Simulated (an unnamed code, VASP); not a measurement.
# Cross-check of H20C8N2O9 (C2/c) between VASP and the unnamed code, part 2 of 2

Aim: how closely do two programs agree when they are given the same cell, functional and k mesh? The cell is taken from a series of runs on this material, whose earlier steps may have relaxed, scaled, displaced or heated it; both programs get it as it stands.

VASP 6.6.1 and the unnamed code.

So far. Step 2 (VASP: single point, r2SCAN with D3(BJ)): The run ends at a pressure of 0.02 GPa, with forces up to 0.61 eV/Å.

**4. Comparison**

Known differences besides the potentials themselves: VASP keeps PBE cores, the unnamed code makes them for the functional; fixed occupations in the unnamed code, narrow Gaussian smearing in VASP; the cutoff is 500 eV in the unnamed code and 660 eV in VASP (PREC = Accurate, projectors in real space). Total energies have different zeros and are not compared.

Compared:

```csv
quantity,unnamed code,VASP,difference
pressure (GPa),-0.45,0.02,-0.47
gap on the k mesh (eV),3.890,3.873,+0.017
```

Forces on 7 of the 156 atoms, those with the largest forces and the largest differences (eV/Å; atoms numbered as in POSCAR):

```csv
atom,"unnamed code x, y, z","VASP x, y, z"
O146,"-0.010, 0.004, 0.009","-0.236, -0.064, 0.533"
O147,"0.006, -0.002, -0.017","0.236, -0.070, -0.538"
O148,"-0.013, -0.005, 0.009","-0.234, -0.071, 0.536"
O149,"-0.018, -0.002, 0.026","-0.252, 0.066, 0.550"
O150,"0.008, -0.002, -0.015","0.236, 0.067, -0.538"
O151,"-0.007, -0.005, 0.024","-0.239, 0.063, 0.545"
O152,"-0.003, 0.010, -0.001","0.225, 0.079, -0.520"
```

The forces differ by 144 meV/Å r.m.s., where the r.m.s. force is 0.012 eV/Å in the unnamed code and 0.142 eV/Å in VASP: the atoms lie near their places of rest in the unnamed code, so a percentage would say little (all taken over all components). A gap on the mesh is an upper bound, since the band edges may lie between its points.

**5. Summary of results**

| Item | Value |
| --- | --- |
| r.m.s. force difference (single point, r2SCAN with D3(BJ)) | 144 meV/Å |

**Reading.** The r.m.s. force difference is 144 meV/Å (single point, r2SCAN with D3(BJ)), beyond the 12 meV/Å picked in this series as the mark of a large difference. What causes the difference of the single point, r2SCAN with D3(BJ) pair stays open here. Such differences can come from data sets, numerical settings and the points named under the comparisons, not from the functional's error against experiment.

What the underlying runs cost (r2SCAN+D3(BJ), H20C8N2O9, 156 atoms, k-mesh 1×2×1), on shared hosts:

| program | run | cutoff | hardware | wall time |
| --- | --- | --- | --- | --- |
| VASP | SCF | 660 eV | 16 MPI ranks of AMD EPYC 9R45 (Zen 5) | not given |
| VASP | SCF | 660 eV | 1 × NVIDIA H100 80GB HBM3 (shared with other runs) with 1 MPI rank × 3 threads of AMD EPYC 7R13 (Zen 3) | not given |
| unnamed code | SCF and DOS | 500 eV | 4 threads of Arm Neoverse V1 | 2.1 min |

[Lines on the potential files, build, host, timing and source positions are cut from VASP's logs without a mark.]

[Logs are printed without paths, hosts, clocks, repeated set-up lines and the standing remarks that a program may print on its own settings, such as how far it seeks lower states.]

[Hosts, paths, dates, database ids (printed as entryN), source tags and the programs' standing remarks are cut or masked in the printed files.]

[VASP runs that did not converge can be left out without a line of their own.]
